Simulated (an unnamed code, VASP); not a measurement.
# As2S3 (Orpiment) in two plane-wave programs

One calculation is typed for both programs; each brings its own data sets. How far apart do they land? The structure shown is the end of the unnamed-code relaxation below.

Calculated with the unnamed code; plane waves, with VASP 6.6.1 beside it; PBEsol.

### Step 1. Set-up

The structure is monoclinic, space group P2_1/c (No. 14). Conventional cell: a = 4.026 Å, b = 9.431 Å, c = 12.146 Å, α = 90.00°, β = 108.85°, γ = 90.00°. As has 3 S at 2.29 to 2.32 Å nearest. Nearest to As lie 3 S at 2.26 to 2.32 Å. Nearest to S lie 2 As at 2.26 to 2.29 Å. S has 2 As at 2.29 to 2.32 Å nearest. Nearest to S lie 2 As at 2.32 Å. Farther neighbours and most contacts between anions are not listed.

### Step 2. The unnamed code: relaxation, PBEsol

The unnamed code runs on its default PAW (the set named soft_2) files.

This run makes the geometry at which the two programs are then compared.

Contents of input.yaml:

```yaml
crystal:
  lattice:
    - [4.0366094218, 0.0, -0.0049283025]
    - [0.0, 9.4555356625, 0.0]
    - [-3.9207057244, 0.0, 11.4390815674]
  atoms:
    - { symbol: As, position: [0.3929254769, 0.191367719, 0.2622331696] }
    - { symbol: As, position: [0.6070745231, 0.691367719, 0.2377668304] }
    - { symbol: As, position: [0.6070745231, 0.808632281, 0.7377668304] }
    - { symbol: As, position: [0.3929254769, 0.308632281, 0.7622331696] }
    - { symbol: As, position: [0.1185824531, 0.3239751223, 0.4864616942] }
    - { symbol: As, position: [0.8814175469, 0.8239751223, 0.0135383058] }
    - { symbol: As, position: [0.8814175469, 0.6760248777, 0.5135383058] }
    - { symbol: As, position: [0.1185824531, 0.1760248777, 0.9864616942] }
    - { symbol: S, position: [0.9000955843, 0.1191423919, 0.3990823672] }
    - { symbol: S, position: [0.0999044157, 0.6191423919, 0.1009176328] }
    - { symbol: S, position: [0.0999044157, 0.8808576081, 0.6009176328] }
    - { symbol: S, position: [0.9000955843, 0.3808576081, 0.8990823672] }
    - { symbol: S, position: [0.3455923339, 0.4029907402, 0.3454203152] }
    - { symbol: S, position: [0.6544076661, 0.9029907402, 0.1545796848] }
    - { symbol: S, position: [0.6544076661, 0.5970092598, 0.6545796848] }
    - { symbol: S, position: [0.3455923339, 0.0970092598, 0.8454203152] }
    - { symbol: S, position: [0.5762960207, 0.2943537981, 0.1194833806] }
    - { symbol: S, position: [0.4237039793, 0.7943537981, 0.3805166194] }
    - { symbol: S, position: [0.4237039793, 0.7056462019, 0.8805166194] }
    - { symbol: S, position: [0.5762960207, 0.2056462019, 0.6194833806] }
kpoints:
  mp_grid: { grid: [6, 4, 2] }
hamiltonian:
  xc: pbesol
scf:
  occupations: { method: fixed }
output:
  forces: true
  stress: true
  eigenvalues: true
relax:
  adjacent_minimum: "off"
  f_tol: 0.001
  max_steps: 60
  cell: { stress_tol: 0.01, fix: [volume] }
```

Launch:

```sh
$ dft run input.yaml --threads 16 --pin off --max-ram 61440MiB --backend cuda --events-out ev --progress --plain --runs-dir out --max-vram 78GiB
```

Numbers of over 12 decimals in the logs are rounded to 6 here.

The program printed:

```text
Engine: dft, aarch64-unknown-linux-gnu
Pseudopotentials: kind: paw
Pseudopotential: As, paw, valence charge 15, recommended cutoff 420 eV (normal), As.paw
Pseudopotential: S, paw, valence charge 6, recommended cutoff 420 eV (normal), S.paw
Functional definition: PBEsol
  exchange = pbesol_x
  correlation = pbesol_c
concurrent solve slots: 12 of 16 are kept, ahead of what memory takes: no pass of the eigensolver takes more rounds on 12
device memory: the entry about to start is reckoned to put 15.8 GiB on a device that reports 126.6 GiB free (of which the cap on the GPU budget leaves the run 78.0 GiB)
GPU FFT provider: cuFFT
GPU libraries: cuBLAS 13.8.1, cuFFT 12.4.0, cuSOLVER 12.3.2
GPU matrix products: emulated (plane waves: as basis.precision tells), large ones in fixed point in workspaces of 1.00 GiB
[...]
Basis set: ecut = 420 eV, 8549 PW (Γ), exchange–correlation on 54×128×162 points (8 copies of the dense FFT grid, shifted against one another)
[...]
k-points: 24 of 48
[...]
- { symbol: S, position: [0.655313, 0.904527, 0.154402] }
    - { symbol: S, position: [0.655313, 0.595473, 0.654402] }
    - { symbol: S, position: [0.344687, 0.095473, 0.845598] }
    - { symbol: S, position: [0.576862, 0.295427, 0.119547] }
    - { symbol: S, position: [0.423138, 0.795427, 0.380453] }
    - { symbol: S, position: [0.423138, 0.704573, 0.880453] }
    - { symbol: S, position: [0.576862, 0.204573, 0.619547] }
```

It took 7 s on 1 × NVIDIA GB200 (shared by up to 2 runs) with 16 threads of Arm Neoverse V2, shared host; peak memory 1.2 GiB.

### Step 3. VASP: single point, PBEsol

The same cell, functional and mesh now go to VASP, with its own data sets.

Lines of VASP's logs that name or quote its potential files are left out.

Contents of INCAR:

```
SYSTEM = As2S3
PREC = Accurate
ENCUT = 500
EDIFF = 1E-06
NELM = 120
ISMEAR = 0
SIGMA = 0.01
LREAL = .FALSE.
ALGO = Normal
GGA = PS
NBANDS = 76
LORBIT = 11
LWAVE = .FALSE.
LCHARG = .FALSE.
ISIF = 2
LASPH = .TRUE.
GGA_COMPAT = .FALSE.
EFERMI = MIDGAP
KPAR = 4
```

Contents of POSCAR:

```
As2S3
1.0
    4.0261363896      0.0000000000     -0.0047559234
    0.0000000000      9.4306028708      0.0000000000
   -3.9099717991      0.0000000000     11.4989658849
As S
8 12
Direct
    0.3896075674      0.1911284578      0.2619765345
    0.6103924326      0.6911284578      0.2380234655
    0.6103924326      0.8088715422      0.7380234655
    0.3896075674      0.3088715422      0.7619765345
    0.1161379939      0.3242713421      0.4869066053
    0.8838620061      0.8242713421      0.0130933947
    0.8838620061      0.6757286579      0.5130933947
    0.1161379939      0.1757286579      0.9869066053
    0.8990477311      0.1179439918      0.3989368178
    0.1009522689      0.6179439918      0.1010631822
    0.1009522689      0.8820560082      0.6010631822
    0.8990477311      0.3820560082      0.8989368178
    0.3446873008      0.4045274568      0.3455979619
    0.6553126992      0.9045274568      0.1544020381
    0.6553126992      0.5954725432      0.6544020381
    0.3446873008      0.0954725432      0.8455979619
    0.5768623401      0.2954269048      0.1195465480
    0.4231376599      0.7954269048      0.3804534520
    0.4231376599      0.7045730952      0.8804534520
    0.5768623401      0.2045730952      0.6195465480
```

Contents of KPOINTS:

```
Automatic mesh
0
Gamma
6 4 2
0 0 0
```

PAW data sets: As and S (PBE family, release 64).

Launch:

```sh
$ mpirun -np 4 vasp_std
```

The program printed:

```text
[banner, memory and clock lines left out]
running    4 mpi-ranks, on    1 nodes
 distrk:  each k-point on    1 cores,    4 groups
 distr:  one band on    1 cores,    1 groups

 POSCAR found type information on POSCAR AsS
 POSCAR found :  2 types and      20 ions
|                                                                             |
|               ----> ADVICE to this user running VASP <----                  |
|                                                                             |
|     You have a (more or less) 'large supercell' and for larger cells it     |
|     might be more efficient to use real-space projection operators.         |
|     Therefore, try LREAL= Auto in the INCAR file.                           |
|     Mind: For very accurate calculation, you might also keep the            |
|     reciprocal projection scheme (i.e. LREAL=.FALSE.).                      |
|                                                                             |

|                                                                             |
|               ----> ADVICE to this user running VASP <----                  |
|                                                                             |
|     You enforced a specific xc type in the INCAR file but a different       |
|     [... a line on the potential file left out ...]
|     I HOPE YOU KNOW WHAT YOU ARE DOING!                                     |
|                                                                             |

 LDA part: xc-table for (Slater+PW92), standard interpolation
 POSCAR, INCAR and KPOINTS ok, starting setup
 FFT: planning ... GRIDC
 FFT: planning ... GRID_SOFT
 FFT: planning ... GRID
 WAVECAR not read
 entering main loop
       N       E                     dE             d eps       ncg     rms          rms(c)
DAV:   1     0.567781014505E+03    0.56778E+03   -0.45630E+04  3648   0.123E+03
DAV:   2    -0.413839316264E+02   -0.60916E+03   -0.57904E+03  4588   0.213E+02
DAV:   3    -0.965102501652E+02   -0.55126E+02   -0.54017E+02  4296   0.660E+01
DAV:   4    -0.981589960323E+02   -0.16487E+01   -0.16312E+01  4840   0.120E+01
DAV:   5    -0.982052142883E+02   -0.46218E-01   -0.46135E-01  4552   0.203E+00    0.256E+01
DAV:   6    -0.961841799776E+02    0.20210E+01   -0.34527E+00  4220   0.569E+00    0.176E+01
DAV:   7    -0.960984955202E+02    0.85684E-01   -0.18731E+00  4320   0.345E+00    0.193E+00
DAV:   8    -0.960635085950E+02    0.34987E-01   -0.13475E-01  4468   0.120E+00    0.121E+00
DAV:   9    -0.960628280072E+02    0.68059E-03   -0.31676E-02  4312   0.501E-01    0.313E-01
DAV:  10    -0.960622882206E+02    0.53979E-03   -0.24554E-03  4604   0.171E-01    0.146E-01
DAV:  11    -0.960622818330E+02    0.63876E-05   -0.64424E-04  4432   0.829E-02    0.564E-02
DAV:  12    -0.960622823428E+02   -0.50984E-06   -0.67941E-05  4480   0.271E-02    0.430E-02
DAV:  13    -0.960622834037E+02   -0.10609E-05   -0.11788E-05  4840   0.108E-02    0.232E-02
DAV:  14    -0.960622843040E+02   -0.90028E-06   -0.27243E-06  3016   0.596E-03
   1 F= -.96062284E+02 E0= -.96062284E+02  d E =0.000000E+00
```

From OUTCAR (step 3):

```text
ion  position               nearest neighbor table
   1  0.390  0.191  0.262-  13 2.29   9 2.29  17 2.32
   2  0.610  0.691  0.238-  14 2.29  10 2.29  18 2.32
   3  0.610  0.809  0.738-  15 2.29  11 2.29  19 2.32
   4  0.390  0.309  0.762-  16 2.29  12 2.29  20 2.32
   5  0.116  0.324  0.487-   9 2.26  20 2.32  13 2.32
   6  0.884  0.824  0.013-  10 2.26  19 2.32  14 2.32
   7  0.884  0.676  0.513-  11 2.26  18 2.32  15 2.32
   8  0.116  0.176  0.987-  12 2.26  17 2.32  16 2.32
   9  0.899  0.118  0.399-   5 2.26   1 2.29
  10  0.101  0.618  0.101-   6 2.26   2 2.29
  11  0.101  0.882  0.601-   7 2.26   3 2.29
  12  0.899  0.382  0.899-   8 2.26   4 2.29
  13  0.345  0.405  0.346-   1 2.29   5 2.32
  14  0.655  0.905  0.154-   2 2.29   6 2.32
  15  0.655  0.595  0.654-   3 2.29   7 2.32
  16  0.345  0.095  0.846-   4 2.29   8 2.32
  17  0.577  0.295  0.120-   1 2.32   8 2.32
  18  0.423  0.795  0.380-   2 2.32   7 2.32
  19  0.423  0.705  0.880-   3 2.32   6 2.32
  20  0.577  0.205  0.620-   4 2.32   5 2.32

  LATTYP: Found a simple monoclinic cell.
 ALAT       =     4.0261391986
 B/A-ratio  =     2.3423439692
 C/A-ratio  =     2.8550421086
 COS(beta)  =    -0.0089246327

 Subroutine GETGRP returns: Found  4 space group operations
 (whereof  2 operations were pure point group operations)

The static configuration has the point symmetry S_2 .
 The point group associated with its full space group is C_2h.

 Found     24 irreducible k-points:

   k-points           NKPTS =     24   k-points in BZ     NKDIM =     24   number of bands    NBANDS=     76

   dimension x,y,z NGX =    30 NGY =   70 NGZ =   90
   dimension x,y,z NGXF=    60 NGYF=  140 NGZF=  180

   ENCUT  =  500.0 eV  36.75 Ry    6.06 a.u.   7.34 17.19 22.14*2*pi/ulx,y,z

   NELECT =     112.0000    total number of electrons

 k-points in reciprocal lattice and weights: Automatic mesh
   0.00000000  0.00000000  0.00000000       0.021
   0.16666667  0.00000000  0.00000000       0.042
   0.33333333  0.00000000  0.00000000       0.042
   0.50000000  0.00000000  0.00000000       0.021
   0.00000000  0.25000000  0.00000000       0.042
   0.16666667  0.25000000  0.00000000       0.083
   0.33333333  0.25000000  0.00000000       0.083
   0.50000000  0.25000000  0.00000000       0.042
   0.00000000  0.50000000  0.00000000       0.021
[...]
0.33333333  0.50000000  0.50000000       0.042
   0.50000000  0.50000000  0.50000000       0.021

 average (electrostatic) potential at core
       1 -51.0569       2 -51.0569       3 -51.0569       4 -51.0569       5 -51.1113
       6 -51.1113       7 -51.1113       8 -51.1113       9 -87.5218      10 -87.5218
      11 -87.5218      12 -87.5218      13 -87.6158      14 -87.6158      15 -87.6158
      16 -87.6158      17 -87.4585      18 -87.4585      19 -87.4585      20 -87.4585

 E-fermi :   4.4696

 k-point     1 :       0.0000    0.0000    0.0000
  band No.  band energies     occupation
    ...
     52       2.9664      2.00000
     53       2.9741      2.00000
     54       3.0950      2.00000
     55       3.2668      2.00000
     56       3.4811      2.00000
     57       5.2174      0.00000
     58       5.5989      0.00000
     59       5.6001      0.00000
     60       5.7505      0.00000
     61       5.8527      0.00000
    ...

 k-point     2 :       0.1667    0.0000    0.0000
  band No.  band energies     occupation
    ...
     52       3.0495      2.00000
     53       3.1489      2.00000
     54       3.1861      2.00000
     55       3.3301      2.00000
     56       3.4295      2.00000
     57       5.3981      0.00000
     58       5.6921      0.00000
     59       5.7853      0.00000
     60       6.0638      0.00000
     61       6.0960      0.00000
    ...

 k-point     3 :       0.3333    0.0000    0.0000
  band No.  band energies     occupation
    ...
     52       2.8175      2.00000
     53       2.9205      2.00000
     54       3.1528      2.00000
     55       3.3022      2.00000
     56       3.7240      2.00000
     57       5.7645      0.00000
     58       6.1793      0.00000
     59       6.2443      0.00000
     60       6.3078      0.00000
     61       6.5766      0.00000
    ...

  Total        1.0287616      1.1013216      1.0839479      0.0000000      0.0000000      0.0137631
  in kB        3.7767050      4.0430814      3.9793004      0.0000000      0.0000000      0.0505260
  external PRESSURE =       3.9330289 kB  Pullay stress =       0.0000000 kB

  energy-cutoff  :      500.00
  volume of cell :      436.43
      direct lattice vectors                 reciprocal lattice vectors
     4.026136390  0.000000000 -0.004755923     0.248476884  0.000000000  0.084489129
     0.000000000  9.430602871  0.000000000     0.000000000  0.106037760  0.000000000
    -3.909971799  0.000000000 11.498965885     0.000102769  0.000000000  0.086999286

 POSITION                                       TOTAL-FORCE (eV/Angst)
 -----------------------------------------------------------------------------------
      0.54429      1.80246      3.01061        -0.026101     -0.023882     -0.021309
      1.52686      6.51776      2.73412         0.026101     -0.023882      0.021309
     -0.42813      7.62815      8.48360         0.026101      0.023882      0.021309
     -1.41069      2.91284      8.76009        -0.026101      0.023882     -0.021309
     -1.43620      3.05807      5.59837        -0.021357      0.036259      0.022712
      3.50735      7.77338      0.14636         0.021357      0.036259     -0.022712
      1.55237      6.37253      5.89584         0.021357     -0.036259     -0.022712
     -3.39119      1.65723     11.34785        -0.021357     -0.036259      0.022712
      2.05986      1.11228      4.58309         0.010045     -0.036578      0.002726
      0.01129      5.82758      1.16164        -0.010045     -0.036578     -0.002726
     -1.94369      8.31832      6.91112        -0.010045      0.036578     -0.002726
      0.10487      3.60302     10.33257         0.010045      0.036578      0.002726
      0.03648      3.81494      3.97238         0.007876      0.028853     -0.004483
      2.03467      8.53024      1.77235        -0.007876      0.028853      0.004483
      0.07968      5.61567      7.52183        -0.007876     -0.028853      0.004483
     -1.91851      0.90036      9.72186         0.007876     -0.028853     -0.004483
      1.85510      2.78605      1.37192         0.025891      0.021567      0.000122
      0.21605      7.50136      4.37281        -0.025891      0.021567     -0.000122
     -1.73894      6.64455     10.12229        -0.025891     -0.021567     -0.000122
     -0.09988      1.92925      7.12140         0.025891     -0.021567      0.000122
 -----------------------------------------------------------------------------------
    total drift:                                0.000000      0.000000     -0.000000

  FREE ENERGIE OF THE ION-ELECTRON SYSTEM (eV)
  ---------------------------------------------------
  free  energy   TOTEN  =       -96.0622843040 eV

  energy  without entropy=      -96.0622843040  energy(sigma->0) =      -96.06228430

 total charge
# of ion       s       p       d       tot
------------------------------------------
    1        1.334   1.238   0.089   2.661
    2        1.334   1.238   0.089   2.661
    3        1.334   1.238   0.089   2.661
    4        1.334   1.238   0.089   2.661
    5        1.328   1.247   0.089   2.664
    6        1.328   1.247   0.089   2.664
    7        1.328   1.247   0.089   2.664
    8        1.328   1.247   0.089   2.664
    9        1.372   2.283   0.000   3.655
   10        1.372   2.283   0.000   3.655
   11        1.372   2.283   0.000   3.655
   12        1.372   2.283   0.000   3.655
   13        1.361   2.291   0.000   3.652
   14        1.361   2.291   0.000   3.652
   15        1.361   2.291   0.000   3.652
   16        1.361   2.291   0.000   3.652
   17        1.367   2.270   0.000   3.638
   18        1.367   2.270   0.000   3.638
   19        1.367   2.270   0.000   3.638
   20        1.367   2.270   0.000   3.638
--------------------------------------------------
tot         27.048  37.317   0.712  65.077

[... 3 further parts left out ...]
```

The run ends at a pressure of 0.39 GPa, with forces up to 0.048 eV/Å.

### Step 4. Differences

Known differences besides the potentials themselves: fixed occupations in the unnamed code, narrow Gaussian smearing in VASP; the data sets hold 192 valence electrons in the unnamed code (on its default PAW (the set named soft_2) files) and 112 in VASP; the cutoff is 420 eV in the unnamed code and 500 eV in VASP; the unnamed code makes its cores anew for this functional, VASP keeps those of its PBE data sets. Total energies have different zeros and are not compared.

The two programs side by side:

```csv
quantity,unnamed code,VASP,difference
pressure (GPa),0.22,0.39,-0.18
gap on the k mesh (eV),1.477,1.491,-0.014
```

A gap on the mesh is an upper bound, since the band edges may lie between its points.

### Step 5. What came out

- difference in gap on the k mesh (single point, PBEsol): -0.014 eV

In words: The difference in gap on the k mesh is -0.014 eV (single point, PBEsol), within the 0.08 eV picked in this series as the mark of a large difference. The data sets hold unlike numbers of valence electrons (192 in the unnamed code and 112 in VASP), so part of the differences may come from the potentials. Such differences can come from data sets, numerical settings and the points named under the comparisons, not from the functional's error against experiment.

[Lines on the potential files, build, host, timing and source positions are cut from VASP's logs without a mark.]

[Logs are printed without paths, hosts, clocks, repeated set-up lines and the standing remarks that a program may print on its own settings, such as how far it seeks lower states.]

[Hosts, paths, dates, database ids (printed as entryN), source tags and the programs' standing remarks are cut or masked in the printed files.]

[VASP runs that did not converge can be left out without a line of their own.]
